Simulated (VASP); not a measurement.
# ZnIr (P-6m2) in VASP: a series of runs, part 3 of 3

VASP 6.6.1.

## Step 5: Single point, PBEsol (biaxial strain in the a-b plane: +3.0 %)

File INCAR:

```
ALGO = Normal
EDIFF = 1E-6
ENCUT = 560
GGA = PS
GGA_COMPAT = F
ISIF = 2
ISMEAR = 0
LASPH = T
LCHARG = T
LELF = T
LREAL = F
LVHAR = T
LWAVE = F
NBANDS = 22
NELM = 120
PREC = Accurate
SIGMA = 0.1
```

File KPOINTS:

```
k-points
0
Gamma
  18 18 10
```

File POSCAR:

```
ZnIr
1.0
    2.8404779789      0.0000000000      0.0000000000
   -1.4202389895      2.4599260887      0.0000000000
    0.0000000000      0.0000000000      4.0786314817
Zn Ir
1 1
Direct
    0.6666666667      0.3333333333      0.5000000000
    0.0000000000      0.0000000000      0.0000000000
```

Potentials or basis: VASP PAW PBE potentials, release 64 (Zn, Ir_sv_GW).

Launch:

```sh
$ cat potpaw_PBE.64/Zn/POTCAR potpaw_PBE.64/Ir_sv_GW/POTCAR > POTCAR
$ mpirun -np 1 vasp_std > vasp.out
```

OUTCAR:

```text
EDIFF = 1E-6
   ENCUT = 560
   GGA = PS
   ISIF = 2
   ISMEAR = 0
   LASPH = T
   LREAL = F
   NELM = 120
   PREC = Accurate

 ion  position               nearest neighbor table
   1  0.667  0.333  0.500-   2 2.62   2 2.62   2 2.62   2 2.62   2 2.62   2 2.62
   2  0.000  0.000  0.000-   1 2.62   1 2.62   1 2.62   1 2.62   1 2.62   1 2.62

  LATTYP: Found a hexagonal cell.
 ALAT       =     2.8404779789
 C/A-ratio  =     1.4358961809

  Lattice vectors:

 A1 = (   2.8404779789,   0.0000000000,   0.0000000000)
 A2 = (  -1.4202389895,   2.4599260887,   0.0000000000)
 A3 = (   0.0000000000,   0.0000000000,   4.0786314817)

Analysis of symmetry for initial positions (statically):
=====================================================================
 Subroutine PRICEL returns:
 Original cell was already a primitive cell.

 Routine SETGRP: Setting up the symmetry group for a
 hexagonal supercell.

 Subroutine GETGRP returns: Found 12 space group operations
 (whereof 12 operations were pure point group operations)
 out of a pool of 24 trial point group operations.

The static configuration has the point symmetry D_3h.

Analysis of symmetry for dynamics (positions and initial velocities):
=====================================================================
 Subroutine PRICEL returns:
 Original cell was already a primitive cell.

 Routine SETGRP: Setting up the symmetry group for a
 hexagonal supercell.

 Subroutine GETGRP returns: Found 12 space group operations
 (whereof 12 operations were pure point group operations)
 out of a pool of 24 trial point group operations.

The dynamic configuration has the point symmetry D_3h.

 Subroutine INISYM returns: Found 12 space group operations
 (whereof 12 operations are pure point group operations),
 and found     1 'primitive' translations

----------------------------------------------------------------------------------------

                                     Primitive cell

  volume of cell :      28.4989

  direct lattice vectors                    reciprocal lattice vectors
     2.840477979  0.000000000  0.000000000     0.352053425  0.203258139  0.000000000
    -1.420238990  2.459926089  0.000000000     0.000000000  0.406516279  0.000000000
     0.000000000  0.000000000  4.078631482     0.000000000  0.000000000  0.245180278

  length of vectors
     2.840477979  2.840477979  4.078631482     0.406516279  0.406516279  0.245180278

  position of ions in fractional coordinates (direct lattice)
     0.666666667  0.333333333  0.500000000
     0.000000000  0.000000000  0.000000000

  ion indices of the primitive-cell ions
   primitive index   ion index
                 1           1
                 2           2

----------------------------------------------------------------------------------------

 KPOINTS: k-points

Automatic generation of k-mesh.
 Grid dimensions read from file:
 generate k-points for:   18   18   10

 Generating k-lattice:

  Cartesian coordinates                     Fractional coordinates (reciprocal lattice)
     0.019558524  0.011292119  0.000000000     0.055555556 -0.000000000  0.000000000
     0.000000000  0.022584238  0.000000000     0.000000000  0.055555556  0.000000000
     0.000000000  0.000000000  0.024518028     0.000000000  0.000000000  0.100000000

  Length of vectors
     0.022584238  0.022584238  0.024518028

  Shift w.r.t. Gamma in fractional coordinates (k-lattice)
     0.000000000  0.000000000  0.000000000

 Subroutine IBZKPT returns following result:
 ===========================================

 Found    222 irreducible k-points:

 Following reciprocal coordinates:
            Coordinates               Weight
  0.000000  0.000000  0.000000      1.000000
  0.055556  0.000000  0.000000      6.000000
  0.111111  0.000000  0.000000      6.000000
  0.166667  0.000000  0.000000      6.000000
  0.222222  0.000000  0.000000      6.000000
  0.277778  0.000000  0.000000      6.000000
[... 16 lines left out ...]
  0.333333  0.111111  0.000000     12.000000
  0.388889  0.111111  0.000000     12.000000
 [... further k-points ...]
   k-points           NKPTS =    222   k-points in BZ     NKDIM =    222   number of bands    NBANDS=     22
   number of dos      NEDOS =    301   number of ions     NIONS =      2
   total plane-waves  NPLWV =  18432
   dimension x,y,z NGX =    24 NGY =   24 NGZ =   32
   dimension x,y,z NGXF=    48 NGYF=   48 NGZF=   64
   ions per type =               1   1
   NGX,Y,Z   is equivalent  to a cutoff of  14.05, 14.05, 13.04 a.u.
   NGXF,Y,Z  is equivalent  to a cutoff of  28.09, 28.09, 26.09 a.u.
 SYSTEM =  unknown system
   PREC   = accura    normal or accurate (medium, high low for compatibility)
   ISTART =      0    job   : 0-new  1-cont  2-samecut
   ICHARG =      2    charge: 1-file 2-atom 10-const
   ISPIN  =      1    spin polarized calculation?
   LNONCOLLINEAR =      F non collinear calculations
   LSORBIT =      F    spin-orbit coupling
   LASPH  =      T    aspherical Exc in radial PAW
   ENCUT  =  560.0 eV  41.16 Ry    6.42 a.u.   5.48  5.48  7.87*2*pi/ulx,y,z
   NELM   =    120;   NELMIN=  2; NELMDL= -5     # of ELM steps
   EDIFF  = 0.1E-05   stopping-criterion for ELM
   LREAL  =      F    real-space projection
   EDIFFG = 0.1E-04   stopping-criterion for IOM
   NSW    =      0    number of steps for IOM
   IBRION =     -1    ionic relax: 0-MD 1-quasi-New 2-CG
   NFREE  =      0    steps in history (QN), initial steepest desc. (CG)
   ISIF   =      2    stress and relaxation
   ISYM   =      2    0-nonsym 1-usesym 2-fastsym
   POTIM  = 0.5000    time-step for ionic-motion
   TEBEG  =    0.0;   TEEND  =   0.0 temperature during run
   PSTRESS=    0.0 pullay stress
   NELECT =      29.0000    total number of electrons
   NUPDOWN=      -1.0000    fix difference up-down
   EMIN   =  10.00;   EMAX   =-10.00  energy-range for DOS
   EFERMI =   0.00;   METHOD = LEGACY
   ISMEAR =     0;   SIGMA  =   0.10  broadening in eV -4-tet -1-fermi 0-gaus
   EFERMI_NEDOS =   21; number of points for ismear=-14 and -15
   IALGO  =     38    algorithm
   IMIX   =      4    mixing-type and parameters
     AMIX     =   0.40;   BMIX     =  1.00
     AMIX_MAG =   1.60;   BMIX_MAG =  1.00
  volume/ion in A,a.u.               =      14.25        96.16
  Fermi-wavevector in a.u.,A,eV,Ry     =   1.646638  3.111695 36.891072  2.711417
  Thomas-Fermi vector in A             =   2.736232
   LORBIT       =      0    0 simple, 1 ext, 2 COOP (PROOUT), +10 PAW based schemes
   GGA     = PS    functional components
   LHFCALC =     F    Hartree Fock is set to
   AEXX    =    0.0000 exact exchange contribution
   IVDW    =     0    specifies the selected vdW correction
   LEPSILON=     F    determine dielectric tensor
   LRPA    =     F    only Hartree local field effects (RPA)
 non-spin polarized calculation
 Gauss-broadening in eV      SIGMA  =   0.10
  energy-cutoff  :      560.00
  volume of cell :       28.50
 maximum number of plane-waves:       915
 NGX is ok and might be reduce to    24
   NGX = 11   NGY = 11   NGZ = 15

 number of electron      28.9999990 magnetization

 Free energy of the ion-electron system (eV)
  ---------------------------------------------------
  ext. energy  EPLUGINS =         0.00000000
  ---------------------------------------------------
  free energy    TOTEN  =       -12.24746443 eV

  energy without entropy =      -12.24213908  energy(sigma->0) =      -12.24480175

 E-fermi :   7.1706     XC(G=0): -13.3651

 val. band max:        7.1656124418   @ k =   0.1667   0.1667   0.4000
 cond. band min:       7.1791437165   @ k =   0.2778   0.0556   0.5000
 fundamental gap:      0.0135312747
 Fermi energy:         7.1706368522

 k-point     1 :       0.0000    0.0000    0.0000
  band No.  band energies     occupation
      1     -84.7146      2.00000
      2     -41.4053      2.00000
      3     -41.4053      2.00000
      4     -41.3443      2.00000
      5      -3.0465      2.00000
      6      -0.4155      2.00000
[... 14 lines left out ...]
     21      25.9294      0.00000
     22      25.9294      0.00000
[... 552 lines left out ...]
  band No.  band energies     occupation
      1     -84.6899      2.00000
      2     -41.7545      2.00000
      3     -41.5210      2.00000
      4     -41.2931      2.00000
      5      -0.3217      2.00000
      6      -0.0686      2.00000
[... 14 lines left out ...]
     21      20.7314      0.00000
     22      24.0006      0.00000

 [... further k-points ...]

------------------------ aborting loop because EDIFF is reached ----------------------------------------

  FORCE on cell =-STRESS in cart. coord.  units (eV):
  Direction    XX          YY          ZZ          XY          YZ          ZX
  --------------------------------------------------------------------------------------
  -------------------------------------------------------------------------------------
  Total       -2.0850039     -2.0850039     -0.4472321      0.0000000     -0.0000000      0.0000000
  in kB     -117.2167044   -117.2167044    -25.1429150      0.0000000     -0.0000000      0.0000000
  external PRESSURE =     -86.5254413 kB  Pullay stress =       0.0000000 kB

 VOLUME and BASIS-vectors are now :
 -----------------------------------------------------------------------------
  energy-cutoff  :      560.00
  volume of cell :       28.50
      direct lattice vectors                 reciprocal lattice vectors
     2.840477979  0.000000000  0.000000000     0.352053425  0.203258139  0.000000000
    -1.420238990  2.459926089  0.000000000     0.000000000  0.406516279  0.000000000
     0.000000000  0.000000000  4.078631482     0.000000000  0.000000000  0.245180278

 POSITION                                       TOTAL-FORCE (eV/Angst)
 -----------------------------------------------------------------------------------
      1.42024      0.81998      2.03932         0.000000     -0.000000      0.000000
      0.00000      0.00000      0.00000        -0.000000      0.000000      0.000000
 -----------------------------------------------------------------------------------
    total drift:                               -0.000000      0.000000      0.000000

  FREE ENERGIE OF THE ION-ELECTRON SYSTEM (eV)
  ---------------------------------------------------
  free  energy   TOTEN  =       -12.2474644253 eV

  energy  without entropy=      -12.2421390780  energy(sigma->0) =      -12.24480175
```

OSZICAR:

```text
N       E                     dE             d eps       ncg     rms          rms(c)
DAV:   1     0.276749065035E+03    0.27675E+03   -0.16765E+04 10600   0.196E+03
DAV:   2     0.132894603507E+01   -0.27542E+03   -0.26175E+03 10478   0.487E+02
DAV:   3    -0.137082587498E+02   -0.15037E+02   -0.14699E+02 11376   0.110E+02
DAV:   4    -0.138837868847E+02   -0.17553E+00   -0.17533E+00 10632   0.119E+01
DAV:   5    -0.138848911791E+02   -0.11043E-02   -0.11043E-02 11532   0.104E+00    0.662E+01
DAV:   6    -0.124043064109E+02    0.14806E+01   -0.64368E+00 11654   0.184E+01    0.342E+01
DAV:   7    -0.124116223816E+02   -0.73160E-02   -0.19640E+00 12640   0.335E+01    0.157E+01
DAV:   8    -0.122482101707E+02    0.16341E+00   -0.72763E-01 12708   0.150E+01    0.265E+00
DAV:   9    -0.122484600891E+02   -0.24992E-03   -0.41709E-02 11458   0.216E+00    0.694E-01
DAV:  10    -0.122477641758E+02    0.69591E-03   -0.63753E-03 10702   0.608E-01    0.361E-01
DAV:  11    -0.122474673882E+02    0.29679E-03   -0.11895E-03 11112   0.289E-01    0.694E-02
DAV:  12    -0.122474645290E+02    0.28593E-05   -0.41006E-05 11112   0.546E-02    0.801E-02
DAV:  13    -0.122474644253E+02    0.10371E-06   -0.34289E-07  6996   0.627E-03
   1 F= -.12247464E+02 E0= -.12244802E+02  d E =-.532535E-02
```

Wall time 88 s (1 thread of Intel Xeon Platinum 8259CL at 2.50GHz (Skylake/Cascade Lake), shared host); peak memory 0.29 GiB.

Results:

```yaml
Free_energy: -12.2475 eV
Pressure: -8.7 GPa
Band_gap_on_the_k_mesh: zero (an odd number of electrons rules out a gap without spin polarisation)
```

Caveat: the cell differs from its parent crystal (biaxial strain in the a-b plane: +3.0 %); the stress differs along the axes, from -12 to -3 GPa; the PAW data sets were made with another functional, which shifts forces and pressure a little; spin-orbit coupling is left out, which moves the levels of the heavy elements.

## Step 6: The runs side by side

```tsv
potentials or basis	cell	cutoff (eV)	gap on the mesh (eV)	pressure (GPa)
VASP PAW PBE potentials, release 64 (Zn, Ir)	a = 2.785, b = 2.785, c = 4.128 Å, angles 90.0, 90.0, 120.0°, 2 atoms	520	none	-2.3
VASP PAW PBE potentials, release 64 (Zn, Ir)	a = 2.813, b = 2.813, c = 4.086 Å, angles 90.0, 90.0, 120.0°, 2 atoms	520	none	-4.1
VASP PAW PBE potentials, release 64 (Zn, Ir)	a = 2.813, b = 2.813, c = 4.104 Å, angles 90.0, 90.0, 120.0°, 2 atoms	520	none	-5.1
VASP PAW PBE potentials, release 64 (Zn, Ir_sv_GW)	a = 2.840, b = 2.840, c = 4.079 Å, angles 90.0, 90.0, 120.0°, 2 atoms	560	none	-8.7
```

Alike in all rows: task single point; level PBEsol; no spin polarisation; k mesh 18 × 18 × 10; smearing gaussian 0.1 eV.

Caveats: the PAW data sets were made with another functional, which shifts forces and pressure a little; spin-orbit coupling is left out, which moves the levels of the heavy elements; the stress differs along the axes, from -7 to 1 GPa (at least some runs); the stress differs along the axes, from -7 to -1 GPa (at least some runs); the stress differs along the axes, from -12 to -3 GPa (at least some runs).

Total energies depend on the potentials used, so only differences within one code and one set of settings carry meaning.

The gap in the log of VASP goes by the Fermi energy; the results here count the filled bands.